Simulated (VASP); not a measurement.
# NbAu2 (P6/mmm) in VASP: further runs

NbAu2 is run at these levels: PBEsol; tasks: relaxation of shape and atoms at fixed volume.

Program: VASP 6.6.1. These are calculated values, not measurements. Logs are shortened: lines on timing, memory, paths and dates and some standing lists are left out, and cuts for length are marked.

## 1. The cell of the first run

The structure is hexagonal, space group P6/mmm (No. 191). The conventional cell has a = 4.771 Å, b = 4.771 Å, c = 2.816 Å, α = 90.00°, β = 90.00°, γ = 120.00°. Nb (site symmetry 6/mmm) has 2 Nb at 2.82 Å and 12 Au at 3.09 Å within 3.7 Å. Au (site symmetry -6m2) has 5 Au at 2.75 to 2.82 Å and 6 Nb at 3.09 Å within 3.6 Å.

## 2. Relaxation of shape and atoms at fixed volume, PBEsol (18.50 Å³/atom)

INCAR

```
ALGO = Fast ; EDIFF = 1E-6
EDIFFG = -0.01 ; ENCUT = 600
GGA = PS ; IBRION = 2
ISIF = 4 ; ISMEAR = 0
LASPH = T ; LCHARG = F
LREAL = F ; LWAVE = F
NELM = 100 ; NSW = 50
PREC = Accurate ; SIGMA = 0.1
```

KPOINTS

```
k-points
0
Gamma
  12 12 16
```

POSCAR

```
NbAu2
1.0
    4.7707188485      0.0000000000      0.0000000000
   -2.3853594243      4.1315637172      0.0000000000
    0.0000000000      0.0000000000      2.8163093363
Nb Au
1 2
Direct
    0.0000000000      0.0000000000      0.0000000000
    0.3333333333      0.6666666667      0.5000000000
    0.6666666667      0.3333333333      0.5000000000
```

Potentials or basis: VASP PAW PBE potentials, release 64 (Nb_sv, Au).

The run is started by

```bash
$ cat potpaw_PBE.64/Nb_sv/POTCAR potpaw_PBE.64/Au/POTCAR > POTCAR
$ mpirun -np 1 vasp_std > vasp.out
```

OUTCAR:

```text
EDIFF = 1E-6
   EDIFFG = -0.01
   ENCUT = 600
   GGA = PS
   IBRION = 2
   ISIF = 4
   ISMEAR = 0
   LASPH = T
   LREAL = F
   NELM = 100
   NSW = 50
   PREC = Accurate

 ion  position               nearest neighbor table
   1  0.000  0.000  0.000-   2 3.09   3 3.09   2 3.09   3 3.09   3 3.09   3 3.09   2 3.09   2 3.09
                             3 3.09   3 3.09   2 3.09   2 3.09
   2  0.333  0.667  0.500-   3 2.75   3 2.75   3 2.75   1 3.09   1 3.09   1 3.09   1 3.09   1 3.09
                             1 3.09
   3  0.667  0.333  0.500-   2 2.75   2 2.75   2 2.75   1 3.09   1 3.09   1 3.09   1 3.09   1 3.09
                             1 3.09

  LATTYP: Found a hexagonal cell.
 ALAT       =     4.7707188485
 C/A-ratio  =     0.5903322803

  Lattice vectors:

 A1 = (   4.7707188485,   0.0000000000,   0.0000000000)
 A2 = (  -2.3853594243,   4.1315637172,   0.0000000000)
 A3 = (   0.0000000000,   0.0000000000,   2.8163093363)

Analysis of symmetry for initial positions (statically):
=====================================================================
 Subroutine PRICEL returns:
 Original cell was already a primitive cell.

 Routine SETGRP: Setting up the symmetry group for a
 hexagonal supercell.

 Subroutine GETGRP returns: Found 24 space group operations
 (whereof 24 operations were pure point group operations)
 out of a pool of 24 trial point group operations.

The static configuration has the point symmetry D_6h.

Analysis of symmetry for dynamics (positions and initial velocities):
=====================================================================
 Subroutine PRICEL returns:
 Original cell was already a primitive cell.

 Routine SETGRP: Setting up the symmetry group for a
 hexagonal supercell.

 Subroutine GETGRP returns: Found 24 space group operations
 (whereof 24 operations were pure point group operations)
 out of a pool of 24 trial point group operations.

The dynamic configuration has the point symmetry D_6h.

 Subroutine INISYM returns: Found 24 space group operations
 (whereof 24 operations are pure point group operations),
 and found     1 'primitive' translations

----------------------------------------------------------------------------------------

                                     Primitive cell

  volume of cell :      55.5109

  direct lattice vectors                    reciprocal lattice vectors
     4.770718848  0.000000000  0.000000000     0.209612017  0.121019554  0.000000000
    -2.385359424  4.131563717  0.000000000     0.000000000  0.242039109  0.000000000
     0.000000000  0.000000000  2.816309336     0.000000000  0.000000000  0.355074632

  length of vectors
     4.770718848  4.770718849  2.816309336     0.242039109  0.242039109  0.355074632

  position of ions in fractional coordinates (direct lattice)
     0.000000000  0.000000000  0.000000000
     0.333333333  0.666666667  0.500000000
     0.666666667  0.333333333  0.500000000

  ion indices of the primitive-cell ions
   primitive index   ion index
                 1           1
                 2           2
                 3           3

----------------------------------------------------------------------------------------

 KPOINTS: k-points

Automatic generation of k-mesh.
 Grid dimensions read from file:
 generate k-points for:   12   12   16

 Generating k-lattice:

  Cartesian coordinates                     Fractional coordinates (reciprocal lattice)
     0.017467668  0.010084963  0.000000000     0.083333333 -0.000000000  0.000000000
     0.000000000  0.020169926  0.000000000     0.000000000  0.083333333  0.000000000
     0.000000000  0.000000000  0.022192164     0.000000000  0.000000000  0.062500000

[... 60 lines left out ...]
   IBRION =      2    ionic relax: 0-MD 1-quasi-New 2-CG
   NFREE  =      1    steps in history (QN), initial steepest desc. (CG)
   ISIF   =      4    stress and relaxation
   ISYM   =      2    0-nonsym 1-usesym 2-fastsym
   POTIM  = 0.5000    time-step for ionic-motion
   TEBEG  =    0.0;   TEEND  =   0.0 temperature during run
   PSTRESS=    0.0 pullay stress
   NELECT =      35.0000    total number of electrons
   NUPDOWN=      -1.0000    fix difference up-down
   EMIN   =  10.00;   EMAX   =-10.00  energy-range for DOS
   EFERMI =   0.00;   METHOD = LEGACY
   ISMEAR =     0;   SIGMA  =   0.10  broadening in eV -4-tet -1-fermi 0-gaus
   EFERMI_NEDOS =   21; number of points for ismear=-14 and -15
   IALGO  =     68    algorithm
   IMIX   =      4    mixing-type and parameters
     AMIX     =   0.40;   BMIX     =  1.00
     AMIX_MAG =   1.60;   BMIX_MAG =  1.00
  volume/ion in A,a.u.               =      18.50       124.87
  Fermi-wavevector in a.u.,A,eV,Ry     =   1.403798  2.652794 26.812307  1.970649
  Thomas-Fermi vector in A             =   2.526424
   LORBIT       =      0    0 simple, 1 ext, 2 COOP (PROOUT), +10 PAW based schemes
   GGA     = PS    functional components
   LHFCALC =     F    Hartree Fock is set to
   AEXX    =    0.0000 exact exchange contribution
   IVDW    =     0    specifies the selected vdW correction
   LEPSILON=     F    determine dielectric tensor
   LRPA    =     F    only Hartree local field effects (RPA)
 conjugate gradient relaxation of ions
 non-spin polarized calculation
 RMM-DIIS sequential band-by-band and
 Gauss-broadening in eV      SIGMA  =   0.10
  energy-cutoff  :      600.00
  volume of cell :       55.51
 maximum number of plane-waves:      1883
 NGX is ok and might be reduce to    40
   NGX = 19   NGY = 19   NGZ = 11

--------------------------------------- Ionic step        1  -------------------------------------------

 number of electron      34.9999998 magnetization

 Free energy of the ion-electron system (eV)
  ---------------------------------------------------
  ext. energy  EPLUGINS =         0.00000000
  ---------------------------------------------------
  free energy    TOTEN  =       -19.12613239 eV

  energy without entropy =      -19.11923343  energy(sigma->0) =      -19.12268291

------------------------ aborting loop because EDIFF is reached ----------------------------------------

  FORCE on cell =-STRESS in cart. coord.  units (eV):
  Direction    XX          YY          ZZ          XY          YZ          ZX
  --------------------------------------------------------------------------------------
  -------------------------------------------------------------------------------------
  Total       -5.3784088     -5.3784088     -5.4323890      0.0000000      0.0000000      0.0000000
  in kB     -155.2336102   -155.2336102   -156.7916080      0.0000000      0.0000000      0.0000000
  external PRESSURE =    -155.7529428 kB  Pullay stress =       0.0000000 kB

 VOLUME and BASIS-vectors are now :
 -----------------------------------------------------------------------------
  energy-cutoff  :      600.00
  volume of cell :       55.51
      direct lattice vectors                 reciprocal lattice vectors
     4.770718848  0.000000000  0.000000000     0.209612017  0.121019554  0.000000000
    -2.385359424  4.131563717  0.000000000     0.000000000  0.242039109  0.000000000
     0.000000000  0.000000000  2.816309336     0.000000000  0.000000000  0.355074632

 POSITION                                       TOTAL-FORCE (eV/Angst)
 -----------------------------------------------------------------------------------
      0.00000      0.00000      0.00000        -0.000000      0.000000      0.000000
     -0.00000      2.75438      1.40815         0.000000     -0.000000      0.000000
      2.38536      1.37719      1.40815        -0.000000      0.000000      0.000000
 -----------------------------------------------------------------------------------
    total drift:                                0.000000     -0.000000      0.000000

  FREE ENERGIE OF THE ION-ELECTRON SYSTEM (eV)
  ---------------------------------------------------
  free  energy   TOTEN  =       -19.1261323864 eV

  energy  without entropy=      -19.1192334271  energy(sigma->0) =      -19.12268291

--------------------------------------- Ionic step        2  -------------------------------------------

 number of electron      34.9999998 magnetization

 Free energy of the ion-electron system (eV)
  ---------------------------------------------------
  ext. energy  EPLUGINS =         0.00000000
  ---------------------------------------------------
  free energy    TOTEN  =       -19.12614669 eV

  energy without entropy =      -19.11926314  energy(sigma->0) =      -19.12270491

 E-fermi :   9.6656     XC(G=0): -12.4542

 val. band max:        9.6599507363   @ k =   0.4167   0.1667   0.4375
 cond. band min:       9.6811521190   @ k =   0.0000   0.0000   0.5000
 fundamental gap:      0.0212013827
 Fermi energy:         9.6655572621

 k-point     1 :       0.0000    0.0000    0.0000
  band No.  band energies     occupation
      1     -46.0139      2.00000
      2     -22.1370      2.00000
      3     -22.1370      2.00000
      4     -21.3096      2.00000
      5       0.5686      2.00000
      6       3.0186      2.00000
[... 565 lines left out ...]
     20      11.2590      0.00000
     21      11.8361      0.00000

 [... further k-points ...]

------------------------ aborting loop because EDIFF is reached ----------------------------------------

  FORCE on cell =-STRESS in cart. coord.  units (eV):
  Direction    XX          YY          ZZ          XY          YZ          ZX
  --------------------------------------------------------------------------------------
  -------------------------------------------------------------------------------------
  Total       -5.4128677     -5.4128677     -5.4118006      0.0000000      0.0000000      0.0000000
  in kB     -156.2281759   -156.2281759   -156.1973764      0.0000000      0.0000000      0.0000000
  external PRESSURE =    -156.2179094 kB  Pullay stress =       0.0000000 kB

 VOLUME and BASIS-vectors are now :
 -----------------------------------------------------------------------------
  energy-cutoff  :      600.00
  volume of cell :       55.51
      direct lattice vectors                 reciprocal lattice vectors
     4.772099656  0.000000000  0.000000000     0.209551366  0.120984537 -0.000000000
    -2.386049828  4.132759531 -0.000000000    -0.000000000  0.241969075 -0.000000000
     0.000000000  0.000000000  2.814679773    -0.000000000  0.000000000  0.355280203

 POSITION                                       TOTAL-FORCE (eV/Angst)
 -----------------------------------------------------------------------------------
      4.77210      0.00000      0.00000        -0.000000      0.000000      0.000000
     -0.00000      2.75517      1.40734        -0.000000     -0.000000      0.000000
      2.38605      1.37759      1.40734         0.000000      0.000000      0.000000
 -----------------------------------------------------------------------------------
    total drift:                                0.000000     -0.000000     -0.000000

  FREE ENERGIE OF THE ION-ELECTRON SYSTEM (eV)
  ---------------------------------------------------
  free  energy   TOTEN  =       -19.1261466893 eV

  energy  without entropy=      -19.1192631388  energy(sigma->0) =      -19.12270491

 reached required accuracy - stopping structural energy minimisation
```

It took 7.6 min on 1 thread of Intel Xeon Platinum 8488C (Sapphire Rapids), shared host; peak memory 0.39 GiB.

Results:

```yaml
Free_energy: -19.1261 eV
Energy_gained_by_relaxing: 0.0 meV/atom
Ionic_steps: 2
Pressure_after_relaxing: -15.6 GPa
Band_gap_on_the_k_mesh: zero (an odd number of electrons rules out a gap without spin polarisation)
```

Final structure:
```
Nb Au
1.0
     4.77210    0.00000    0.00000
    -2.38605    4.13276    0.00000
     0.00000    0.00000    2.81468
Nb Au
1 2
Direct
  0.00000 0.00000 0.00000
  0.33333 0.66667 0.50000
  0.66667 0.33333 0.50000
```

Caveat: the PAW data sets were made with another functional, which shifts forces and pressure a little; spin-orbit coupling is left out, which moves the levels of the heavy elements.

## 3. Relaxation of shape and atoms at fixed volume, PBEsol (15.81 Å³/atom)

This run uses another cell than the first one, of 15.81 Å³/atom.

INCAR

```
SYSTEM = NbAu2
PREC = Accurate
ENCUT = 600
EDIFF = 1E-6
ISMEAR = 0
SIGMA = 0.1
LREAL = .FALSE.
LASPH = .TRUE.
NELM = 100
ALGO = Fast
ISIF = 4
LWAVE = .FALSE.
LCHARG = .FALSE.
GGA = PS
IBRION = 2
NSW = 50
EDIFFG = -0.01
```

KPOINTS

```
Automatic mesh
0
G
  12 12 16
  0 0 0
```

POSCAR

```
NbAu2
1.0
    4.5271916437      0.0000000000      0.0000000000
   -2.2635958218      3.9206629712      0.0000000000
    0.0000000000      0.0000000000      2.6725473662
Nb Au
1 2
Direct
    0.0000000000      0.0000000000      0.0000000000
    0.3333333333      0.6666666667      0.5000000000
    0.6666666667      0.3333333333      0.5000000000
```

Potentials or basis: VASP PAW PBE potentials, release 64 (Nb_sv, Au).

The run is started by

```bash
$ cat potpaw_PBE.64/Nb_sv/POTCAR potpaw_PBE.64/Au/POTCAR > POTCAR
$ mpirun -np 1 vasp_std > vasp.out
```

Run time: 3.3 min. Hardware: 1 thread of Intel Xeon 6975P-C (Granite Rapids), shared host; peak memory 0.34 GiB.

It converged, with:

| Item | Value |
| --- | --- |
| Free energy | -19.2764 eV |
| Energy gained by relaxing | 0.0 meV/atom |
| Ionic steps | 3 |
| Pressure after relaxing | 14.5 GPa |
| Band gap on the k mesh | zero (an odd number of electrons rules out a gap without spin polarisation) |

Final structure:
```cif
data_structure
_symmetry_space_group_name_H-M 'P 1'
_symmetry_Int_Tables_number 1
_cell_length_a 4.5263
_cell_length_b 4.5263
_cell_length_c 2.6736
_cell_angle_alpha 90.000
_cell_angle_beta 90.000
_cell_angle_gamma 120.000
_cell_volume 47.44
loop_
_atom_site_label
_atom_site_type_symbol
_atom_site_fract_x
_atom_site_fract_y
_atom_site_fract_z
_atom_site_occupancy
Nb1 Nb 0.00000 0.00000 0.00000 1
Au1 Au 0.33333 0.66667 0.50000 1
Au2 Au 0.66667 0.33333 0.50000 1
```

Levels at points of the mesh, in eV from the Fermi level:
| k point | band 14 | band 15 | band 16 | band 17 | band 18 | band 19 | band 20 | band 21 |
| --- | --- | --- | --- | --- | --- | --- | --- | --- |
| (0.00, 0.00, 0.00) | -3.56 | -3.56 | -2.67 | -2.51 | -2.51 | 2.95 | 2.95 | 2.98 |
| (0.50, 0.00, 0.00) | -3.75 | -3.24 | -2.97 | -2.55 | -0.91 | 0.57 | 0.74 | 2.56 |
| (0.00, 0.00, 0.50) | -3.85 | -1.88 | 0.13 | 0.13 | 0.55 | 1.81 | 1.81 | 5.60 |
| (0.50, 0.00, 0.50) | -3.37 | -2.78 | -1.19 | -1.07 | 0.29 | 1.00 | 1.30 | 2.77 |

Caveat: the PAW data sets were made with another functional, which shifts forces and pressure a little; spin-orbit coupling is left out, which moves the levels of the heavy elements.

The gap in the log of VASP goes by the Fermi energy; the results here count the filled bands.